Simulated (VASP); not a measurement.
# GaAsO4 (P3_121) in VASP: electric field gradients with r2SCAN

Aim: the electric field gradients of GaAsO4 with r2SCAN.

All numbers are computed with VASP 6.6.1; they aren't measurements. Logs are shortened: lines on timing, memory, paths and dates and some standing lists are left out, and cuts for length are marked.

### 1 Starting point

It takes space group P3_121 (No. 152, trigonal). Conventional cell: a = 4.986 Å, b = 4.986 Å, c = 11.463 Å, α = 90.00°, β = 90.00°, γ = 120.00°. Around Ga (site symmetry 2) lie 4 O at 1.85 to 1.86 Å. As (site symmetry 2) has 4 O at 1.70 to 1.71 Å as nearest neighbours. Around O (site symmetry 1) lie 1 As at 1.70 Å and 1 Ga at 1.86 Å. O (site symmetry 1) has 1 As at 1.71 Å and 1 Ga at 1.85 Å as nearest neighbours.

The cell comes from a database or a generator and needn't be the stable form of this composition.

### 2 Electric field gradients, r2SCAN

POSCAR reads:

```
GaAsO4
1.0
    4.9859028902      0.0000000000      0.0000000000
   -2.4929514451      4.3179185637      0.0000000000
    0.0000000000      0.0000000000     11.4626594100
Ga As O
3 3 12
Direct
    0.4480758031      0.0000000000      0.3333333333
    0.0000000000      0.4480758031      0.6666666667
    0.5519241969      0.5519241969      0.0000000000
    0.4459629451      0.0000000000      0.8333333333
    0.0000000000      0.4459629451      0.1666666667
    0.5540370549      0.5540370549      0.5000000000
    0.3004672930      0.3914239215      0.1303963640
    0.6085760785      0.9090433715      0.4637296973
    0.0909566285      0.6995327070      0.7970630306
    0.9090433715      0.6085760785      0.5362703027
    0.6995327070      0.0909566285      0.2029369694
    0.3914239215      0.3004672930      0.8696036360
    0.3922829391      0.3223954843      0.3810505952
    0.6776045157      0.0698874548      0.7143839286
    0.9301125452      0.6077170609      0.0477172619
    0.0698874548      0.6776045157      0.2856160714
    0.6077170609      0.9301125452      0.9522827381
    0.3223954843      0.3922829391      0.6189494048
```

INCAR.step1 reads:

```
PREC = Accurate
ENCUT = 520
ISMEAR = -1
SIGMA = 0.02
LREAL = Auto
LASPH = T
NELM = 100
NBANDS = 78
GGA = PE
ALGO = Normal
EDIFF = 1E-4
LWAVE = T
LCHARG = F
```

INCAR.step2 reads:

```
PREC = Accurate
ENCUT = 520
EDIFF = 1E-8
ISMEAR = -1
SIGMA = 0.02
LREAL = Auto
LASPH = T
NELM = 100
ALGO = Normal
ISIF = 2
LWAVE = F
LCHARG = F
METAGGA = R2SCAN
LMIXTAU = T
LEFG = T
NBANDS = 78
ISTART = 1
```

KPOINTS reads:

```
regular mesh
0
Gamma
  5 5 2
```

Potentials or basis: VASP PAW PBE potentials, release 64 (Ga_d, As, O).

Run with:

```console
> cat potpaw_PBE.64/Ga_d/POTCAR potpaw_PBE.64/As/POTCAR potpaw_PBE.64/O/POTCAR > POTCAR
> cp INCAR.step1 INCAR
> mpirun -np 1 vasp_std > vasp.out
> cp INCAR.step2 INCAR
> mpirun -np 1 vasp_std > vasp.out
```

OUTCAR:

```text
PREC = Accurate
   ENCUT = 520
   EDIFF = 1E-8
   ISMEAR = -1
   LREAL = Auto
   LASPH = T
   NELM = 100
   ISIF = 2
   METAGGA = R2SCAN
   ISTART = 1

 ion  position               nearest neighbor table
   1  0.448  0.000  0.333-  16 1.85  13 1.85  11 1.86   8 1.86
   2  0.000  0.448  0.667-  14 1.85  18 1.85   9 1.86  10 1.86
   3  0.552  0.552  0.000-  17 1.85  15 1.85  12 1.86   7 1.86
   4  0.446  0.000  0.833-   9 1.70  12 1.70  14 1.71  17 1.71
   5  0.000  0.446  0.167-  11 1.70   7 1.70  16 1.71  15 1.71
   6  0.554  0.554  0.500-   8 1.70  10 1.70  13 1.71  18 1.71
   7  0.300  0.391  0.130-   5 1.70   3 1.86
   8  0.609  0.909  0.464-   6 1.70   1 1.86
   9  0.091  0.700  0.797-   4 1.70   2 1.86
  10  0.909  0.609  0.536-   6 1.70   2 1.86
  11  0.700  0.091  0.203-   5 1.70   1 1.86
  12  0.391  0.300  0.870-   4 1.70   3 1.86
  13  0.392  0.322  0.381-   6 1.71   1 1.85
  14  0.678  0.070  0.714-   4 1.71   2 1.85
  15  0.930  0.608  0.048-   5 1.71   3 1.85
  16  0.070  0.678  0.286-   5 1.71   1 1.85
  17  0.608  0.930  0.952-   4 1.71   3 1.85
  18  0.322  0.392  0.619-   6 1.71   2 1.85

  LATTYP: Found a hexagonal cell.
 ALAT       =     4.9859028902
 C/A-ratio  =     2.2990137719

  Lattice vectors:

 A1 = (   4.9859028902,   0.0000000000,   0.0000000000)
 A2 = (  -2.4929514451,   4.3179185637,   0.0000000000)
 A3 = (   0.0000000000,   0.0000000000,  11.4626594100)

Analysis of symmetry for initial positions (statically):
=====================================================================
 Subroutine PRICEL returns:
 Original cell was already a primitive cell.

 Routine SETGRP: Setting up the symmetry group for a
 hexagonal supercell.

 Subroutine GETGRP returns: Found  6 space group operations
 (whereof  2 operations were pure point group operations)
 out of a pool of 24 trial point group operations.

The static configuration has the point symmetry C_2 .
 The point group associated with its full space group is D_3 .

Analysis of symmetry for dynamics (positions and initial velocities):
=====================================================================
 Subroutine PRICEL returns:
 Original cell was already a primitive cell.

 Routine SETGRP: Setting up the symmetry group for a
 hexagonal supercell.

 Subroutine GETGRP returns: Found  6 space group operations
 (whereof  2 operations were pure point group operations)
 out of a pool of 24 trial point group operations.

The dynamic configuration has the point symmetry C_2 .
 The point group associated with its full space group is D_3 .

 Subroutine INISYM returns: Found  6 space group operations
 (whereof  2 operations are pure point group operations),
 and found     1 'primitive' translations

----------------------------------------------------------------------------------------

                                     Primitive cell

  volume of cell :     246.7764

  direct lattice vectors                    reciprocal lattice vectors
     4.985902890  0.000000000  0.000000000     0.200565479  0.115796533  0.000000000
    -2.492951445  4.317918564  0.000000000     0.000000000  0.231593066  0.000000000
     0.000000000  0.000000000 11.462659410     0.000000000  0.000000000  0.087239790

  length of vectors
     4.985902890  4.985902890 11.462659410     0.231593066  0.231593066  0.087239790

  position of ions in fractional coordinates (direct lattice)
     0.448075803  0.000000000  0.333333333
     0.000000000  0.448075803  0.666666667
     0.551924197  0.551924197  0.000000000
     0.445962945  0.000000000  0.833333333
     0.000000000  0.445962945  0.166666667
     0.554037055  0.554037055  0.500000000
[... 10 lines left out ...]
     0.607717061  0.930112545  0.952282738
     0.322395484  0.392282939  0.618949405

  ion indices of the primitive-cell ions
   primitive index   ion index
                 1           1
                 2           2
                 3           3
                 4           4
                 5           5
                 6           6
[... 10 lines left out ...]
                17          17
                18          18

----------------------------------------------------------------------------------------

 KPOINTS: regular mesh

Automatic generation of k-mesh.
[... 35 lines left out ...]
   total plane-waves  NPLWV = 144000
   dimension x,y,z NGX =    40 NGY =   40 NGZ =   90
   dimension x,y,z NGXF=    80 NGYF=   80 NGZF=  180
   ions per type =               3   3  12
   NGX,Y,Z   is equivalent  to a cutoff of  13.34, 13.34, 13.05 a.u.
   NGXF,Y,Z  is equivalent  to a cutoff of  26.67, 26.67, 26.11 a.u.
 SYSTEM =  unknown system
   PREC   = accura    normal or accurate (medium, high low for compatibility)
   ISTART =      1    job   : 0-new  1-cont  2-samecut
   ICHARG =      0    charge: 1-file 2-atom 10-const
   ISPIN  =      1    spin polarized calculation?
   LNONCOLLINEAR =      F non collinear calculations
   LSORBIT =      F    spin-orbit coupling
   LASPH  =      T    aspherical Exc in radial PAW
   ENCUT  =  520.0 eV  38.22 Ry    6.18 a.u.   9.27  9.27 21.31*2*pi/ulx,y,z
   NELM   =    100;   NELMIN=  2; NELMDL=  0     # of ELM steps
   EDIFF  = 0.1E-07   stopping-criterion for ELM
   LREAL  =      T    real-space projection
   EDIFFG = 0.1E-06   stopping-criterion for IOM
   NSW    =      0    number of steps for IOM
   IBRION =     -1    ionic relax: 0-MD 1-quasi-New 2-CG
   NFREE  =      0    steps in history (QN), initial steepest desc. (CG)
   ISIF   =      2    stress and relaxation
   ISYM   =      2    0-nonsym 1-usesym 2-fastsym
   POTIM  = 0.5000    time-step for ionic-motion
   TEBEG  =    0.0;   TEEND  =   0.0 temperature during run
   PSTRESS=    0.0 pullay stress
   NELECT =     126.0000    total number of electrons
   NUPDOWN=      -1.0000    fix difference up-down
   EMIN   =  10.00;   EMAX   =-10.00  energy-range for DOS
   EFERMI =   0.00;   METHOD = LEGACY
   ISMEAR =    -1;   SIGMA  =   0.02  broadening in eV -4-tet -1-fermi 0-gaus
   EFERMI_NEDOS =   21; number of points for ismear=-14 and -15
   IALGO  =     38    algorithm
   IMIX   =      4    mixing-type and parameters
     AMIX     =   0.40;   BMIX     =  1.00
     AMIX_MAG =   1.60;   BMIX_MAG =  1.00
  volume/ion in A,a.u.               =      13.71        92.52
  Fermi-wavevector in a.u.,A,eV,Ry     =   1.308470  2.472650 23.294452  1.712094
  Thomas-Fermi vector in A             =   2.439135
   LORBIT       =      0    0 simple, 1 ext, 2 COOP (PROOUT), +10 PAW based schemes
   METAGGA = R2SCAN    functional components
   LHFCALC =     F    Hartree Fock is set to
   AEXX    =    0.0000 exact exchange contribution
   IVDW    =     0    specifies the selected vdW correction
   LEPSILON=     F    determine dielectric tensor
   LRPA    =     F    only Hartree local field effects (RPA)
 non-spin polarized calculation
  energy-cutoff  :      520.00
  volume of cell :      246.78
 maximum number of plane-waves:      6691
 NGX is ok and might be reduce to    40
   NGX = 19   NGY = 19   NGZ = 43

 number of electron     126.0000002 magnetization

 Free energy of the ion-electron system (eV)
  ---------------------------------------------------
  ext. energy  EPLUGINS =         0.00000000
  ---------------------------------------------------
  free energy    TOTEN  =      -179.55094559 eV

  energy without entropy =     -179.55094559  energy(sigma->0) =     -179.55094559

 E-fermi :   0.3679     XC(G=0): -10.1396

 val. band max:       -0.1515428387   @ k =   0.4000   0.2000   0.0000
 cond. band min:       3.6881706777   @ k =   0.0000   0.0000   0.0000
 fundamental gap:      3.8397135164
 Fermi energy:         0.3678580072

 k-point     1 :       0.0000    0.0000    0.0000
  band No.  band energies     occupation
      1     -20.3589      2.00000
      2     -20.1180      2.00000
      3     -20.1180      2.00000
      4     -18.3852      2.00000
      5     -18.3852      2.00000
      6     -18.1719      2.00000
[... 769 lines left out ...]
     74       9.6029      0.00000
     75       9.6395      0.00000
 [bands above 75 left out]

------------------------ aborting loop because EDIFF is reached ----------------------------------------

  FORCE on cell =-STRESS in cart. coord.  units (eV):
  Direction    XX          YY          ZZ          XY          YZ          ZX
  --------------------------------------------------------------------------------------
  -------------------------------------------------------------------------------------
  Total       -3.7161928     -3.7161928     -3.6663175      0.0000000     -0.0000000      0.0000000
  in kB      -24.1271026    -24.1271026    -23.8032910      0.0000000     -0.0000000      0.0000000
  external PRESSURE =     -24.0191654 kB  Pullay stress =       0.0000000 kB

 VOLUME and BASIS-vectors are now :
 -----------------------------------------------------------------------------
  energy-cutoff  :      520.00
  volume of cell :      246.78
      direct lattice vectors                 reciprocal lattice vectors
     4.985902890  0.000000000  0.000000000     0.200565479  0.115796533  0.000000000
    -2.492951445  4.317918564  0.000000000     0.000000000  0.231593066  0.000000000
     0.000000000  0.000000000 11.462659410     0.000000000  0.000000000  0.087239790

 POSITION                                       TOTAL-FORCE (eV/Angst)
 -----------------------------------------------------------------------------------
      2.23406      0.00000      3.82089        -0.053852      0.000000     -0.000000
     -1.11703      1.93475      7.64177         0.026926     -0.046637     -0.000000
      1.37592      2.38316      0.00000         0.026926      0.046637     -0.000000
      2.22353      0.00000      9.55222        -0.042206      0.000000     -0.000000
     -1.11176      1.92563      1.91044         0.021103     -0.036552     -0.000000
      1.38119      2.39229      5.73133         0.021103      0.036552     -0.000000
[... 10 lines left out ...]
      0.71129      4.01615     10.91569        -0.174943     -0.140660     -0.266644
      0.62949      1.69385      7.09481        -0.034343      0.221835     -0.266644
 -----------------------------------------------------------------------------------
    total drift:                                0.000254      0.000441      0.000001

  FREE ENERGIE OF THE ION-ELECTRON SYSTEM (eV)
  ---------------------------------------------------
  free  energy   TOTEN  =      -179.5509455924 eV

  energy  without entropy=     -179.5509455924  energy(sigma->0) =     -179.55094559

 Electric field gradients (V/A^2)
---------------------------------------------------------------------
 ion       V_xx      V_yy      V_zz      V_xy      V_xz      V_yz
---------------------------------------------------------------------
   1      14.891     1.189   -16.080    -0.004     0.000    -9.528
   2       4.618    11.463   -16.080    -5.935     8.252     4.764
   3       4.618    11.463   -16.081     5.928    -8.252     4.764
   4       6.262    -1.709    -4.552     0.000     0.000    -7.492
   5       0.283     4.269    -4.552    -3.451     6.488     3.746
   6       0.283     4.269    -4.552     3.451    -6.488     3.746
[... 10 lines left out ...]
  17     -27.798   -12.530    40.328   -40.339   109.018   -38.105
  18      18.587   -58.915    40.328    13.559   -87.508   -75.359
---------------------------------------------------------------------

 Electric field gradients after diagonalization (V/A^2)
 (convention: |V_zz| > |V_xx| > |V_yy|)
----------------------------------------------------------------------
 ion       V_xx      V_yy      V_zz     asymmetry (V_yy - V_xx)/ V_zz
----------------------------------------------------------------------
   1      14.891     5.413   -20.304       0.467
   2      14.891     5.413   -20.304       0.467
   3      14.885     5.418   -20.304       0.466
   4       6.262     4.495   -10.756       0.164
   5       6.262     4.495   -10.756       0.164
   6       6.261     4.495   -10.757       0.164
[... 10 lines left out ...]
  17    -109.129   -30.935   140.064       0.558
  18    -109.128   -30.936   140.064       0.558
----------------------------------------------------------------------

           NMR quadrupolar parameters

 Cq : quadrupolar parameter    Cq=e*Q*V_zz/h
 eta: asymmetry parameters     (V_yy - V_xx)/ V_zz
 Q  : nuclear electric quadrupole moment in mb (millibarn)
----------------------------------------------------------------------
 ion       Cq(MHz)       eta       Q (mb)
----------------------------------------------------------------------
   1      -0.049       0.467       1.000
   2      -0.049       0.467       1.000
   3      -0.049       0.466       1.000
   4      -0.026       0.164       1.000
   5      -0.026       0.164       1.000
   6      -0.026       0.164       1.000
[... 10 lines left out ...]
  17       0.339       0.558       1.000
  18       0.339       0.558       1.000
----------------------------------------------------------------------
```

Run time: 23 min. Hardware: 1 thread of Intel Xeon Platinum 8488C (Sapphire Rapids), shared host; peak memory 0.46 GiB.

Results:

```
Free energy            : -179.5509 eV
Pressure               : -2.4 GPa
Largest force          : 0.349 eV/Å
Band gap on the k mesh : 3.84 eV, indirect (least direct gap 3.89 eV)
```

Forces on the atoms (eV/Å):
```
Ga  -0.054  0.000  0.000
Ga   0.027 -0.047  0.000
Ga   0.027  0.047  0.000
As  -0.042  0.000  0.000
As   0.021 -0.037  0.000
As   0.021  0.037  0.000
O   -0.259  0.169 -0.101
O   -0.017 -0.309 -0.101
O    0.276  0.140 -0.101
O   -0.259 -0.169  0.101
O   -0.017  0.309  0.101
O    0.276 -0.140  0.101
O    0.209  0.081  0.267
O   -0.175  0.141  0.267
O   -0.034 -0.222  0.267
O    0.209 -0.081 -0.267
O   -0.175 -0.141 -0.267
O   -0.034  0.222 -0.267
```

Levels at points of the mesh, in eV from the valence-band top:
```tsv
k point	band 60	band 61	band 62	band 63	band 64	band 65	band 66	band 67
(0.00, 0.00, 0.00)	-0.38	-0.16	-0.05	-0.05	3.84	5.70	5.70	7.91
(0.00, 0.00, 0.50)	-0.20	-0.13	-0.13	-0.11	4.47	4.47	6.52	7.39
```

Electric field gradients, principal values (V/Å²):
```
atom      Vxx       Vyy      Vzz
1 Ga    5.413    14.891  -20.304
2 Ga    5.413    14.891  -20.304
3 Ga    5.418    14.885  -20.304
4 As    4.495     6.262  -10.756
5 As    4.495     6.262  -10.756
6 As    4.495     6.261  -10.757
 7 O  -36.014  -104.177  140.191
 8 O  -36.012  -104.179  140.191
 9 O  -36.014  -104.179  140.193
10 O  -36.012  -104.179  140.191
11 O  -36.014  -104.179  140.193
12 O  -36.014  -104.177  140.191
13 O  -30.936  -109.128  140.064
14 O  -30.936  -109.129  140.064
15 O  -30.935  -109.129  140.064
16 O  -30.936  -109.129  140.064
17 O  -30.935  -109.129  140.064
18 O  -30.936  -109.128  140.064
```

Caveat: the PAW data sets were made with another functional, which shifts forces and pressure a little; an odd mesh through Γ misses points on the zone boundary, where band edges often lie.
